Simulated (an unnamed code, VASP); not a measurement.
**LiCa12C24 (start site: Li_i hop between voids (2.4 A)): VASP beside the unnamed code**

Wanted: the spread between two codes on one cell, functional and k mesh. The unnamed-code run is a path of several images between two structures; VASP solves one of them, and the two are compared there.

Calculated with the unnamed code; plane waves, with VASP 6.6.1 beside it; r2SCAN.

## 1. The starting structure

The cell holds 37 atoms: 12 Ca, 24 C and 1 Li. Cell: a = 11.472 Å, b = 8.119 Å, c = 7.402 Å, α = 105.0°, β = 90.0°, γ = 118.1°. It derives from CaC2 (CaC2 (C2/m)). Nearest the centre at fractional (0.500, 0.500, 0.500): Li37 at 1.01 Å, C34 at 1.91 Å, C13 at 1.95 Å, C21 at 1.99 Å, C26 at 1.99 Å, Ca8 at 2.57 Å, Ca5 at 2.59 Å, C22 at 2.91 Å.

## 2. The unnamed code: path of images, r2SCAN

The unnamed code runs on its default PAW (the set named soft_2) files.

A single point takes one fixed geometry, so differences don't come from the geometry; what else differs is listed under the comparison.

The input, input.yaml:

```yaml
crystal:
  lattice:
    - [0.0, -11.47202954, 0.0]
    - [-7.16182549, 3.82400985, 0.00052577]
    - [2.16598813, 0.0, -7.07814921]
  atoms:
    - { symbol: Ca, position: [0.06936267, 0.20050455, 0.24589416] }
    - { symbol: Ca, position: [0.2476491, 0.28841105, 0.76063508] }
    - { symbol: C, position: [0.31282666, 0.41464394, 0.42625305] }
    - { symbol: C, position: [0.01650502, 0.07796499, 0.56482785] }
    - { symbol: C, position: [0.17964026, 0.03917051, 0.93806962] }
    - { symbol: C, position: [0.15181003, 0.45182955, 0.05589843] }
    - { symbol: Ca, position: [0.07284537, 0.70651706, 0.2528767] }
    - { symbol: Ca, position: [0.26603167, 0.79546889, 0.74310856] }
    - { symbol: C, position: [0.31954843, 0.9367374, 0.4454741] }
    - { symbol: C, position: [0.02110425, 0.58078333, 0.56406734] }
    - { symbol: C, position: [0.1831301, 0.55523537, 0.9457579] }
    - { symbol: C, position: [0.14665506, 0.94435485, 0.05549415] }
    - { symbol: Ca, position: [0.40434674, 0.19252254, 0.20877261] }
    - { symbol: Ca, position: [0.6012795, 0.29006512, 0.7707497] }
    - { symbol: C, position: [0.63846208, 0.42056556, 0.44286629] }
    - { symbol: C, position: [0.36480699, 0.11028353, 0.54516657] }
    - { symbol: C, position: [0.50616078, 0.04280045, 0.93979258] }
    - { symbol: C, position: [0.4930588, 0.45425839, 0.04121638] }
    - { symbol: Ca, position: [0.40900429, 0.70276348, 0.23609256] }
    - { symbol: Ca, position: [0.60131957, 0.82077537, 0.77001829] }
    - { symbol: C, position: [0.64497049, 0.9213815, 0.44443581] }
    - { symbol: C, position: [0.35883343, 0.57497265, 0.55250719] }
    - { symbol: C, position: [0.50051342, 0.5341839, 0.91273985] }
    - { symbol: C, position: [0.49137134, 0.9464155, 0.05567261] }
    - { symbol: Ca, position: [0.73504799, 0.20283059, 0.25873093] }
    - { symbol: Ca, position: [0.92999944, 0.30151991, 0.76017554] }
    - { symbol: C, position: [0.97985366, 0.41986901, 0.44134301] }
    - { symbol: C, position: [0.69309668, 0.08343409, 0.56793314] }
    - { symbol: C, position: [0.85013278, 0.05366201, 0.95234874] }
    - { symbol: C, position: [0.81830227, 0.45080024, 0.06594305] }
    - { symbol: Ca, position: [0.73326404, 0.70051584, 0.25256495] }
    - { symbol: Ca, position: [0.9262431, 0.79397053, 0.75748106] }
    - { symbol: C, position: [0.97527875, 0.91748766, 0.44164305] }
    - { symbol: C, position: [0.68313459, 0.58094995, 0.56907888] }
    - { symbol: C, position: [0.84856895, 0.54948338, 0.95188403] }
    - { symbol: C, position: [0.81660184, 0.94973842, 0.06183696] }
    - { symbol: Li, position: [0.4709233, 0.42206736, 0.59298583] }
basis:
  ecutwfc: 500
  xc_grid: 2
hamiltonian:
  xc: r2scan
kpoints:
  mp_grid: { grid: [1, 1, 1] }
magnetization:
  spin_polarized: true
  initial_magnetization: 1
  spin_locking: { lock_magnetization: hard }
scf:
  occupations: { method: fixed }
  max_iter: 60
output:
  forces: true
neb:
  images: 7
  f_tol: 0.05
  climbing: true
  initial_path: idpp
  max_iterations: 45
  order_check: false
  final_atoms:
    - { symbol: Ca, position: [0.07213632, 0.20421064, 0.24810402] }
    - { symbol: Ca, position: [0.26504756, 0.29771011, 0.75293786] }
    - { symbol: C, position: [0.3153574, 0.41742753, 0.43641558] }
    - { symbol: C, position: [0.02297367, 0.08058539, 0.56385245] }
    - { symbol: C, position: [0.18178202, 0.04859183, 0.94382528] }
    - { symbol: C, position: [0.14979488, 0.44872697, 0.05371875] }
    - { symbol: Ca, position: [0.06856964, 0.6967787, 0.24546334] }
    - { symbol: Ca, position: [0.26345049, 0.79562867, 0.74698171] }
    - { symbol: C, position: [0.3055421, 0.91486471, 0.43756316] }
    - { symbol: C, position: [0.01876991, 0.57847867, 0.56438019] }
    - { symbol: C, position: [0.1802412, 0.5475113, 0.93975043] }
    - { symbol: C, position: [0.14827448, 0.94458236, 0.05323244] }
    - { symbol: Ca, position: [0.39722722, 0.17765898, 0.23541782] }
    - { symbol: Ca, position: [0.58942345, 0.29543586, 0.76927764] }
    - { symbol: C, position: [0.63961407, 0.42326165, 0.45283855] }
    - { symbol: C, position: [0.35329207, 0.07688894, 0.56102392] }
    - { symbol: C, position: [0.50707161, 0.05182465, 0.9497491] }
    - { symbol: C, position: [0.49792156, 0.46398704, 0.09253472] }
    - { symbol: Ca, position: [0.39728299, 0.70825469, 0.23453276] }
    - { symbol: Ca, position: [0.59402908, 0.80578065, 0.79682173] }
    - { symbol: C, position: [0.63379715, 0.88801214, 0.46031212] }
    - { symbol: C, position: [0.35990199, 0.57774596, 0.56265759] }
    - { symbol: C, position: [0.5053054, 0.54393979, 0.9640735] }
    - { symbol: C, position: [0.49254242, 0.95576114, 0.06587041] }
    - { symbol: Ca, position: [0.7325725, 0.20277563, 0.26259291] }
    - { symbol: Ca, position: [0.92557859, 0.29162239, 0.7526371] }
    - { symbol: C, position: [0.97742193, 0.41754302, 0.44163402] }
    - { symbol: C, position: [0.67891425, 0.06150032, 0.56007976] }
    - { symbol: C, position: [0.8517283, 0.05367882, 0.94995746] }
    - { symbol: C, position: [0.81547326, 0.44296229, 0.05977588] }
    - { symbol: Ca, position: [0.75077612, 0.70951835, 0.24472302] }
    - { symbol: Ca, position: [0.92899835, 0.79761131, 0.7595781] }
    - { symbol: C, position: [0.98193788, 0.92012498, 0.44072143] }
    - { symbol: C, position: [0.68556787, 0.5835624, 0.57911125] }
    - { symbol: C, position: [0.84663663, 0.54626242, 0.94955126] }
    - { symbol: C, position: [0.81886528, 0.95894617, 0.06744017] }
    - { symbol: Li, position: [0.5276643, 0.57649476, 0.4127656] }
```

Run with:

```bash
> dft run input.yaml --threads 4 --pin off --max-ram 7536MiB --backend cpu --events-out ev --progress --plain --runs-dir out
```

Numbers of over 12 decimals in the logs are rounded to 6 here.

Output:

```text
Warning: neb: disabling space-group detection — the band's intermediate images generally break the endpoint symmetry, so no spatial operation reduces the k-mesh or symmetrises the density, except that a semilocal band can use its path's symmetry ahead of convergence; time reversal is kept, so that k and −k are solved as one point where they differ and the mesh holds both, and exact exchange and, on two spinor compone [...]
Warning: This run holds its total moment fixed (magnetization.spin_locking.lock_magnetization: hard) and mixes its density by anderson or broyden (scf.mixing.algorithm, typed or taken by auto). Slabs with a fixed moment have converged under broyden above another state at the same moment, at the default mixing steps and at smaller ones, and under scf.lower_state_search: standard, light or off a state that such a mixer [...]
Engine: dft, aarch64-unknown-linux-gnu
Pseudopotentials: kind: paw
Pseudopotential: Ca, paw, valence charge 10, recommended cutoff 500 eV (meta_gga), Ca.paw
Pseudopotential: C, paw, valence charge 4, recommended cutoff 500 eV (meta_gga), C.paw
Pseudopotential: Li, paw, valence charge 3, recommended cutoff 500 eV (meta_gga), Li.paw
Functional definition: r2SCAN
  parameter k0 = 0.174
  parameter k1 = 0.065
  parameter a1 = 4.9479
  exchange = r2scan_x(k0 = k0, k1 = k1, a1 = a1)
  correlation = r2scan_c
parallel-image band execution: 4 concurrent image workers
NEB image 0
Crystal: 37 atoms, lattice volume = 581.532 Å³
Basis set: ecut = 500 eV, 14771 PW (Γ), exchange–correlation on 180×120×108 points (8 copies of the dense FFT grid, shifted against one another)
Bands: 147, of which v1, the nominal top of the filled ones, is band 110 counted from 1 (109 counted from 0)
Symmetry: 1 space group operations
k-points: 1
Non-local potential: Ca, projectors of the file, l = 0: 3, l = 1: 2, l = 2: 2
Non-local potential: C, projectors of the file, l = 0: 2, l = 1: 2, l = 2: 1
Non-local potential: Li, projectors of the file, l = 0: 3, l = 1: 2, l = 2: 1
PAW form: soft (Blöchl's): semilocal exchange-correlation on the pseudo side does not see the compensation charge
PAW frozen core: Ca, regenerated for the run's functional (the file was generated under x = pbe(κ = 0.804, μ = 0.219515), c = pbe(β = 0.066725))
PAW frozen core: C, regenerated for the run's functional (the file was generated under x = pbe(κ = 0.804, μ = 0.219515), c = pbe(β = 0.066725))
PAW one-centre angular grid: Ca, 302 points (default); XC on 160 Gauss nodes
PAW one-centre angular grid: C, 302 points (default); XC on 239 of its mesh's 2573 points in the sphere
PAW one-centre angular grid: Li, 302 points (default); XC on 327 of its mesh's 2665 points in the sphere
Initial density: superposition of atomic densities (chi_scale 0.1, normalization cell, long waves kept (reshape's long-wave potential 0.05 eV rms))
Starting moments: Σ|m| = 1 μB on 37 of 37 sites
Initial wavefunctions: pseudopotential atomic-orbital guess
Functional: x = r2scan, c = r2scan; τ floored in thin density (d = 2e-4 eV/Å³)
SCF iter   1: F=—  HF=-28117.861043 eV  |F-HF|=—  |Δ(HF+E_count)|=         —  Δρ=4.14e-2 (↑4.03e-2 ↓4.14e-2)  dr2=3.60e1  dr2_τ=1.72e0  dr2_m=3.29e-2  M=1.000 μB ∫|m|=1.022 μB  β_m=1.20  ethr=3.10e-3  ⟨swp⟩=4.0  Hψ=988  notcnv=0  defer=66
preconditioner: auto → Resta (q_TF=auto, 2.318 Å⁻¹)  ε∞=4.5  [insulator: Δε(μ)=0.692 eV  Ē_g=8.134 eV  n_scr=120 (ndim 8)  ℏωp=15.2 eV  f_vac=0.000  ε∞_Penn≈4.5]
spin=Collinear: Resta preconditioning applied to the charge; magnetization (m = ρ↑ − ρ↓) channel mixes plain (no charge-response kernel on spin).
SCF iter   2: F=—  HF=-28112.635783 eV  |F-HF|=—  |Δ(HF+E_count)|=    5.23e0  Δρ=2.80e-2 (↑2.79e-2 ↓2.80e-2)  dr2=1.64e1  dr2_τ=5.90e-2  dr2_m=9.04e-4  M=1.000 μB ∫|m|=1.097 μB  β_m=1.20  ethr=3.10e-3  ⟨swp⟩=2.0  Hψ=442  notcnv=0  defer=64  κ⁻¹=1.0e0(r=1)
[...]
atom   9  C     -0.00894785     0.00275046    -0.01160659
  atom  10  C     -0.00933595     0.00156000     0.00941332
  atom  11  C      0.00123016    -0.00285804     0.00758631
  atom  12  C     -0.00809733    -0.00113370    -0.00844627
  atom  13  Ca     0.01660605     0.00491607    -0.00179701
  atom  14  Ca    -0.00516083     0.00678566     0.00446586
  atom  15  C     -0.02805713    -0.02649578    -0.00409627
  atom  16  C      0.02222265    -0.00703301     0.01392078
  atom  17  C      0.03128364     0.00736800    -0.03293651
  atom  18  C      0.00857847    -0.00262906    -0.01606100
  atom  19  Ca    -0.00194115    -0.00096640    -0.00072658
  atom  20  Ca     0.02251843    -0.00668186     0.03429438
  atom  21  C     -0.01799140     0.00725634    -0.00976424
  atom  22  C      0.02660548     0.00875498     0.00395636
  atom  23  C     -0.01234238     0.00188512     0.01632938
  atom  24  C     -0.03258707     0.00316027     0.02440014
  atom  25  Ca     0.00164864    -0.00921465     0.01624524
  atom  26  Ca     0.00145818     0.00949435    -0.00665679
  atom  27  C      0.00617673    -0.00853821     0.00032130
  atom  28  C      0.00705615    -0.00359444     0.00234613
  atom  29  C     -0.00611107    -0.00344836    -0.00265052
  atom  30  C      0.00192515     0.00460125    -0.00342700
  atom  31  Ca    -0.00059099     0.00375551    -0.00473885
  atom  32  Ca     0.00013464    -0.00315114    -0.00687848
  atom  33  C     -0.00334614     0.00587883    -0.00502177
  atom  34  C      0.02871968    -0.00524081    -0.00445559
  atom  35  C      0.00290988     0.01023596    -0.01108810
  atom  36  C      0.00015983    -0.00122540     0.00027808
  atom  37  Li    -0.00523029    -0.01181805    -0.00891246
  max |Σ_I F_I| component: 5.15e-4 eV/Å
--- Band table (eV) ---
  k-point 0 ↑: bands = [... 106 lower, 3.9883, 4.0268, 4.1718, 7.3186, 7.7384, 7.7483, 7.9042, 8.0614, ... 33 higher]
  k-point 0 ↓: bands = [... 106 lower, 3.9946, 4.0315, 4.2342, 7.7082, 7.7537, 7.7794, 7.9411, 8.0897, ... 33 higher]
this run last wrote the band of iteration 5 to <dir>
--- NEB band (9 images, 5 band iterations, 457 SCF iterations, 49 more in tests of the images' electronic states and relaxations of end points) ---
  forward barrier  = 0.667216 eV
  backward barrier = 0.667166 eV
  climbing image's point = of an order that was not read
  energies are F+E_penalty+E_count in eV, relative to image 0
  image     s (Å)  Δ vs image 0  max|band force component| (eV/Å)     M (μB)  M_abs (μB)
      0    0.0000      0.000000                                 —    +1.0000      1.1222
      1    0.2987      0.083611                          4.330e-2    +1.0000      1.1249
      2    0.5974      0.316478                          3.398e-2    +1.0000      1.1289
      3    0.8959      0.561449                          3.631e-2    +1.0000      1.1297
  *   4    1.1943      0.667216                          4.552e-2    +1.0000      1.1276
      5    1.4971      0.556622                          4.129e-2    +1.0000      1.1291
      6    1.8000      0.303768                          4.930e-2    +1.0000      1.1296
      7    2.1031      0.080256                          3.268e-2    +1.0000      1.1255
      8    2.4065      0.000050                                 —    +1.0000      1.1222
  climbing-image geometry (image 4):
  cell:  # Å, volume = 581.5324 Å³
    - [0.0, -11.47202954, 0.0]
    - [-7.16182549, 3.82400985, 0.00052577]
    - [2.16598813, 0.0, -7.07814921]
  atoms:
    - { symbol: Ca, position: [0.068357, 0.201199, 0.245857] }
    - { symbol: Ca, position: [0.260964, 0.296739, 0.754386] }
    - { symbol: C, position: [0.305824, 0.411086, 0.428581] }
    - { symbol: C, position: [0.021556, 0.078945, 0.564606] }
    - { symbol: C, position: [0.181476, 0.044287, 0.938646] }
    - { symbol: C, position: [0.151454, 0.452166, 0.053922] }
    - { symbol: Ca, position: [0.069530, 0.702152, 0.248543] }
    - { symbol: Ca, position: [0.264147, 0.799111, 0.741839] }
    - { symbol: C, position: [0.313188, 0.925266, 0.435472] }
    - { symbol: C, position: [0.020244, 0.580050, 0.564148] }
    - { symbol: C, position: [0.183146, 0.554261, 0.942699] }
    - { symbol: C, position: [0.144599, 0.943887, 0.051179] }
    - { symbol: Ca, position: [0.395940, 0.175189, 0.210535] }
    - { symbol: Ca, position: [0.591530, 0.291745, 0.767178] }
    - { symbol: C, position: [0.643211, 0.420154, 0.446783] }
    - { symbol: C, position: [0.357307, 0.092843, 0.548659] }
    - { symbol: C, position: [0.503916, 0.043958, 0.942737] }
    - { symbol: C, position: [0.490054, 0.450065, 0.056402] }
    - { symbol: Ca, position: [0.405977, 0.705229, 0.237328] }
    - { symbol: Ca, position: [0.605925, 0.830930, 0.799999] }
    - { symbol: C, position: [0.639084, 0.899715, 0.460551] }
    - { symbol: C, position: [0.347236, 0.572033, 0.552751] }
    - { symbol: C, position: [0.508917, 0.550505, 0.943046] }
    - { symbol: C, position: [0.495537, 0.956011, 0.065194] }
    - { symbol: Ca, position: [0.734635, 0.201044, 0.265919] }
    - { symbol: Ca, position: [0.929983, 0.296794, 0.757304] }
    - { symbol: C, position: [0.978087, 0.418454, 0.442381] }
    - { symbol: C, position: [0.684869, 0.070211, 0.567970] }
    - { symbol: C, position: [0.854787, 0.054588, 0.954797] }
    - { symbol: C, position: [0.815343, 0.443274, 0.062248] }
    - { symbol: Ca, position: [0.736852, 0.699977, 0.248954] }
    - { symbol: Ca, position: [0.931236, 0.798337, 0.760408] }
    - { symbol: C, position: [0.976175, 0.918537, 0.439828] }
    - { symbol: C, position: [0.696138, 0.581587, 0.572243] }
    - { symbol: C, position: [0.846349, 0.545405, 0.951033] }
    - { symbol: C, position: [0.816981, 0.955846, 0.068742] }
    - { symbol: Li, position: [0.501032, 0.506017, 0.509250] }
```

Wall time 13 min (4 threads of Arm Neoverse V1, shared host); peak memory 4 GiB.

(Continued in part 2 of 2.)

[Lines on the potential files, build, host, timing and source positions are cut from VASP's logs without a mark.]

[Logs are printed without paths, hosts, clocks, repeated set-up lines and the standing remarks that a program may print on its own settings, such as how far it seeks lower states.]

[Hosts, paths, dates, database ids (printed as entryN), source tags and the programs' standing remarks are cut or masked in the printed files.]

[VASP runs that did not converge can be left out without a line of their own.]
